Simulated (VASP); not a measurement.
# CsIrO3 (Pm-3m) in VASP: a series of runs, part 2 of 2

VASP 6.6.1. The steps go on from the part before.

**3. Relaxation of cell and atoms, r2SCAN**

This run uses another cell than the first one, of 13.72 Å³/atom, 1.044 times its volume.

File POSCAR:

```
CsIrO3
1.0
    4.0936770000      0.0000000000      0.0000000000
    0.0000000000      4.0936770000      0.0000000000
    0.0000000000      0.0000000000      4.0936770000
Cs Ir O
1 1 3
Direct
    0.0000000000      0.0000000000      0.0000000000
    0.5000000000      0.5000000000      0.5000000000
    0.5000000000      0.5000000000      0.0000000000
    0.5000000000      0.0000000000      0.5000000000
    0.0000000000      0.5000000000      0.5000000000
```

File INCAR.step1:

```
SYSTEM = CsIrO3
  PREC = Accurate
  ENCUT = 600
  ISMEAR = -1
  SIGMA = 0.01
  LREAL = .FALSE.
  LASPH = .TRUE.
  NELM = 100
  GGA = PE
  ALGO = Normal
  EDIFF = 1E-4
  LWAVE = .TRUE.
  LCHARG = .FALSE.
```

File INCAR.step2:

```
SYSTEM = CsIrO3
  PREC = Accurate
  ENCUT = 600
  EDIFF = 1E-6
  ISMEAR = -1
  SIGMA = 0.01
  LREAL = .FALSE.
  LASPH = .TRUE.
  NELM = 100
  ALGO = Normal
  ISIF = 3
  LWAVE = .FALSE.
  LCHARG = .FALSE.
  METAGGA = R2SCAN
  LMIXTAU = .TRUE.
  IBRION = 2
  NSW = 80
  EDIFFG = -0.001
  ISTART = 1
```

File KPOINTS:

```
regular mesh
0
G
  7 7 7
  0 0 0
```

Potentials or basis: VASP PAW PBE potentials, release 64 (Cs_sv, Ir, O).

On the command line:

```bash
$ cat potpaw_PBE.64/Cs_sv/POTCAR potpaw_PBE.64/Ir/POTCAR potpaw_PBE.64/O/POTCAR > POTCAR
$ cp INCAR.step1 INCAR
$ mpirun -np 1 vasp_std > vasp.out
$ cp INCAR.step2 INCAR
$ mpirun -np 1 vasp_std > vasp.out
```

OUTCAR:

```text
SYSTEM = CsIrO3
   PREC = Accurate
   ENCUT = 600
   EDIFF = 1E-6
   ISMEAR = -1
   LREAL = .FALSE.
   LASPH = .TRUE.
   NELM = 100
   ISIF = 3
   METAGGA = R2SCAN
   IBRION = 2
   NSW = 80
   EDIFFG = -0.001
   ISTART = 1

 ion  position               nearest neighbor table
   1  0.000  0.000  0.000-
   2  0.500  0.500  0.500-   3 2.05   4 2.05   5 2.05   3 2.05   4 2.05   5 2.05
   3  0.500  0.500  0.000-   2 2.05   2 2.05
   4  0.500  0.000  0.500-   2 2.05   2 2.05
   5  0.000  0.500  0.500-   2 2.05   2 2.05

  LATTYP: Found a simple cubic cell.
 ALAT       =     4.0936770000

  Lattice vectors:

 A1 = (   4.0936770000,   0.0000000000,   0.0000000000)
 A2 = (   0.0000000000,   4.0936770000,   0.0000000000)
 A3 = (   0.0000000000,   0.0000000000,   4.0936770000)

Analysis of symmetry for initial positions (statically):
=====================================================================
 Subroutine PRICEL returns:
 Original cell was already a primitive cell.

 Routine SETGRP: Setting up the symmetry group for a
 simple cubic supercell.

 Subroutine GETGRP returns: Found 48 space group operations
 (whereof 48 operations were pure point group operations)
 out of a pool of 48 trial point group operations.

The static configuration has the point symmetry O_h .

Analysis of symmetry for dynamics (positions and initial velocities):
=====================================================================
 Subroutine PRICEL returns:
 Original cell was already a primitive cell.

 Routine SETGRP: Setting up the symmetry group for a
 simple cubic supercell.

 Subroutine GETGRP returns: Found 48 space group operations
 (whereof 48 operations were pure point group operations)
 out of a pool of 48 trial point group operations.

The dynamic configuration has the point symmetry O_h .

 Subroutine INISYM returns: Found 48 space group operations
 (whereof 48 operations are pure point group operations),
 and found     1 'primitive' translations

----------------------------------------------------------------------------------------

                                     Primitive cell

  volume of cell :      68.6026

  direct lattice vectors                    reciprocal lattice vectors
     4.093677000  0.000000000  0.000000000     0.244279165  0.000000000  0.000000000
     0.000000000  4.093677000  0.000000000     0.000000000  0.244279165  0.000000000
     0.000000000  0.000000000  4.093677000     0.000000000  0.000000000  0.244279165

  length of vectors
     4.093677000  4.093677000  4.093677000     0.244279165  0.244279165  0.244279165

  position of ions in fractional coordinates (direct lattice)
     0.000000000  0.000000000  0.000000000
     0.500000000  0.500000000  0.500000000
     0.500000000  0.500000000  0.000000000
     0.500000000  0.000000000  0.500000000
     0.000000000  0.500000000  0.500000000

  ion indices of the primitive-cell ions
   primitive index   ion index
                 1           1
                 2           2
                 3           3
                 4           4
                 5           5

----------------------------------------------------------------------------------------

 KPOINTS: regular mesh

Automatic generation of k-mesh.
 Grid dimensions read from file:
 generate k-points for:    7    7    7

 Generating k-lattice:

  Cartesian coordinates                     Fractional coordinates (reciprocal lattice)
     0.034897024  0.000000000  0.000000000     0.142857143  0.000000000  0.000000000
     0.000000000  0.034897024  0.000000000     0.000000000  0.142857143  0.000000000
     0.000000000  0.000000000  0.034897024     0.000000000  0.000000000  0.142857143

  Length of vectors
     0.034897024  0.034897024  0.034897024

  Shift w.r.t. Gamma in fractional coordinates (k-lattice)
     0.000000000  0.000000000  0.000000000

 Subroutine IBZKPT returns following result:
 ===========================================

 Found     20 irreducible k-points:

 Following reciprocal coordinates:
            Coordinates               Weight
  0.000000  0.000000  0.000000      1.000000
  0.142857  0.000000  0.000000      6.000000
  0.285714  0.000000  0.000000      6.000000
  0.428571  0.000000  0.000000      6.000000
  0.142857  0.142857  0.000000     12.000000
  0.285714  0.142857  0.000000     24.000000
[... 12 lines left out ...]
  0.428571  0.428571  0.285714     24.000000
  0.428571  0.428571  0.428571      8.000000
   k-points           NKPTS =     20   k-points in BZ     NKDIM =     20   number of bands    NBANDS=     22
   number of dos      NEDOS =    301   number of ions     NIONS =      5
   total plane-waves  NPLWV =  46656
   dimension x,y,z NGX =    36 NGY =   36 NGZ =   36
   dimension x,y,z NGXF=    72 NGYF=   72 NGZF=   72
   ions per type =               1   1   3
   NGX,Y,Z   is equivalent  to a cutoff of  14.62, 14.62, 14.62 a.u.
   NGXF,Y,Z  is equivalent  to a cutoff of  29.24, 29.24, 29.24 a.u.
 SYSTEM =  CsIrO3
   PREC   = accura    normal or accurate (medium, high low for compatibility)
   ISTART =      1    job   : 0-new  1-cont  2-samecut
   ICHARG =      0    charge: 1-file 2-atom 10-const
   ISPIN  =      1    spin polarized calculation?
   LNONCOLLINEAR =      F non collinear calculations
   LSORBIT =      F    spin-orbit coupling
   LASPH  =      T    aspherical Exc in radial PAW
   ENCUT  =  600.0 eV  44.10 Ry    6.64 a.u.   8.18  8.18  8.18*2*pi/ulx,y,z
   NELM   =    100;   NELMIN=  2; NELMDL=  0     # of ELM steps
   EDIFF  = 0.1E-05   stopping-criterion for ELM
   LREAL  =      F    real-space projection
   EDIFFG = -.1E-02   stopping-criterion for IOM
   NSW    =     80    number of steps for IOM
   IBRION =      2    ionic relax: 0-MD 1-quasi-New 2-CG
   NFREE  =      1    steps in history (QN), initial steepest desc. (CG)
   ISIF   =      3    stress and relaxation
   ISYM   =      2    0-nonsym 1-usesym 2-fastsym
   POTIM  = 0.5000    time-step for ionic-motion
   TEBEG  =    0.0;   TEEND  =   0.0 temperature during run
   PSTRESS=    0.0 pullay stress
   NELECT =      36.0000    total number of electrons
   NUPDOWN=      -1.0000    fix difference up-down
   EMIN   =  10.00;   EMAX   =-10.00  energy-range for DOS
   EFERMI =   0.00;   METHOD = LEGACY
   ISMEAR =    -1;   SIGMA  =   0.01  broadening in eV -4-tet -1-fermi 0-gaus
   EFERMI_NEDOS =   21; number of points for ismear=-14 and -15
   IALGO  =     38    algorithm
   IMIX   =      4    mixing-type and parameters
     AMIX     =   0.40;   BMIX     =  1.00
     AMIX_MAG =   1.60;   BMIX_MAG =  1.00
  volume/ion in A,a.u.               =      13.72        92.59
  Fermi-wavevector in a.u.,A,eV,Ry     =   1.320471  2.495328 23.723700  1.743643
  Thomas-Fermi vector in A             =   2.450294
   LORBIT       =      0    0 simple, 1 ext, 2 COOP (PROOUT), +10 PAW based schemes
   METAGGA = R2SCAN    functional components
   LHFCALC =     F    Hartree Fock is set to
   AEXX    =    0.0000 exact exchange contribution
   IVDW    =     0    specifies the selected vdW correction
   LEPSILON=     F    determine dielectric tensor
   LRPA    =     F    only Hartree local field effects (RPA)
 conjugate gradient relaxation of ions
 non-spin polarized calculation
  energy-cutoff  :      600.00
  volume of cell :       68.60
 maximum number of plane-waves:      2305
 NGX is ok and might be reduce to    36
   NGX = 17   NGY = 17   NGZ = 17

--------------------------------------- Ionic step        1  -------------------------------------------

 number of electron      35.9999988 magnetization

 Free energy of the ion-electron system (eV)
  ---------------------------------------------------
  ext. energy  EPLUGINS =         0.00000000
  ---------------------------------------------------
  free energy    TOTEN  =       -99.01851209 eV

  energy without entropy =      -99.01651287  energy(sigma->0) =      -99.01751248

------------------------ aborting loop because EDIFF is reached ----------------------------------------

  FORCE on cell =-STRESS in cart. coord.  units (eV):
  Direction    XX          YY          ZZ          XY          YZ          ZX
  --------------------------------------------------------------------------------------
  -------------------------------------------------------------------------------------
  Total       -2.0692663     -2.0692663     -2.0692663      0.0000000      0.0000000     -0.0000000
  in kB      -48.3266000    -48.3266000    -48.3266000      0.0000000      0.0000000     -0.0000000
  external PRESSURE =     -48.3266000 kB  Pullay stress =       0.0000000 kB
[... 63 lines left out ...]
  energy  without entropy=      -99.0189889140  energy(sigma->0) =      -99.01953915

--------------------------------------- Ionic step        3  -------------------------------------------

 number of electron      35.9999992 magnetization

 Free energy of the ion-electron system (eV)
  ---------------------------------------------------
  ext. energy  EPLUGINS =         0.00000000
  ---------------------------------------------------
  free energy    TOTEN  =       -99.05198566 eV

  energy without entropy =      -99.05084090  energy(sigma->0) =      -99.05141328

 E-fermi :   4.0184     XC(G=0): -12.2221

 val. band max:        3.9844232562   @ k =   0.4286   0.2857   0.1429
 cond. band min:       4.0482551879   @ k =   0.4286   0.2857   0.0000
 fundamental gap:      0.0638319317
 Fermi energy:         4.0183637207

 k-point     1 :       0.0000    0.0000    0.0000
  band No.  band energies     occupation
      1     -17.1796      2.00000
      2     -15.1707      2.00000
      3     -15.1707      2.00000
      4     -14.4386      2.00000
      5      -3.1500      2.00000
      6      -3.1500      2.00000
[... 521 lines left out ...]
  FREE ENERGIE OF THE ION-ELECTRON SYSTEM (eV)
  ---------------------------------------------------
  free  energy   TOTEN  =       -99.0519856607 eV

  energy  without entropy=      -99.0508409020  energy(sigma->0) =      -99.05141328

 reached required accuracy - stopping structural energy minimisation
```

Run time: 3.8 min. Hardware: 1 thread of Intel Xeon 6975P-C (Granite Rapids), shared host; peak memory 0.25 GiB.

Results:

| Quantity | Value |
| --- | --- |
| Free energy | -99.0520 eV |
| Relaxed volume | 13.30 Å³/atom |
| Relaxed cell | a = 4.051 Å, b = 4.051 Å, c = 4.051 Å, α = 90.00°, β = 90.00°, γ = 90.00° |
| Space group after relaxing (to 0.05 Å) | Pm-3m (No. 221) |
| Energy gained by relaxing | 6.7 meV/atom |
| Ionic steps | 3 |
| Pressure after relaxing | 0.0 GPa |
| Band gap on the k mesh | zero (band 18 reaches 4.90 eV, above the bottom of band 19 at 2.72 eV) |

Step by step:
```
step  energy change (eV)  largest force (eV/Å)  pressure (GPa)  volume (Å³)
   1              0.0000                0.0000           -4.83        68.60
   2             -0.0016                0.0000            5.52        64.58
   3             -0.0335                0.0000           -0.01        66.49
```

Final structure:
```xyz
5
Lattice="4.0513 0.0000 0.0000 0.0000 4.0513 0.0000 0.0000 0.0000 4.0513" Properties=species:S:1:pos:R:3 pbc="T T T"
Cs    0.0000    0.0000    0.0000
Ir    2.0257    2.0257    2.0257
O     2.0257    2.0257    0.0000
O     2.0257    0.0000    2.0257
O     0.0000    2.0257    2.0257
```

Caveat: the PAW data sets were made with another functional, which shifts forces and pressure a little; spin-orbit coupling is left out, which moves the levels of the heavy elements.
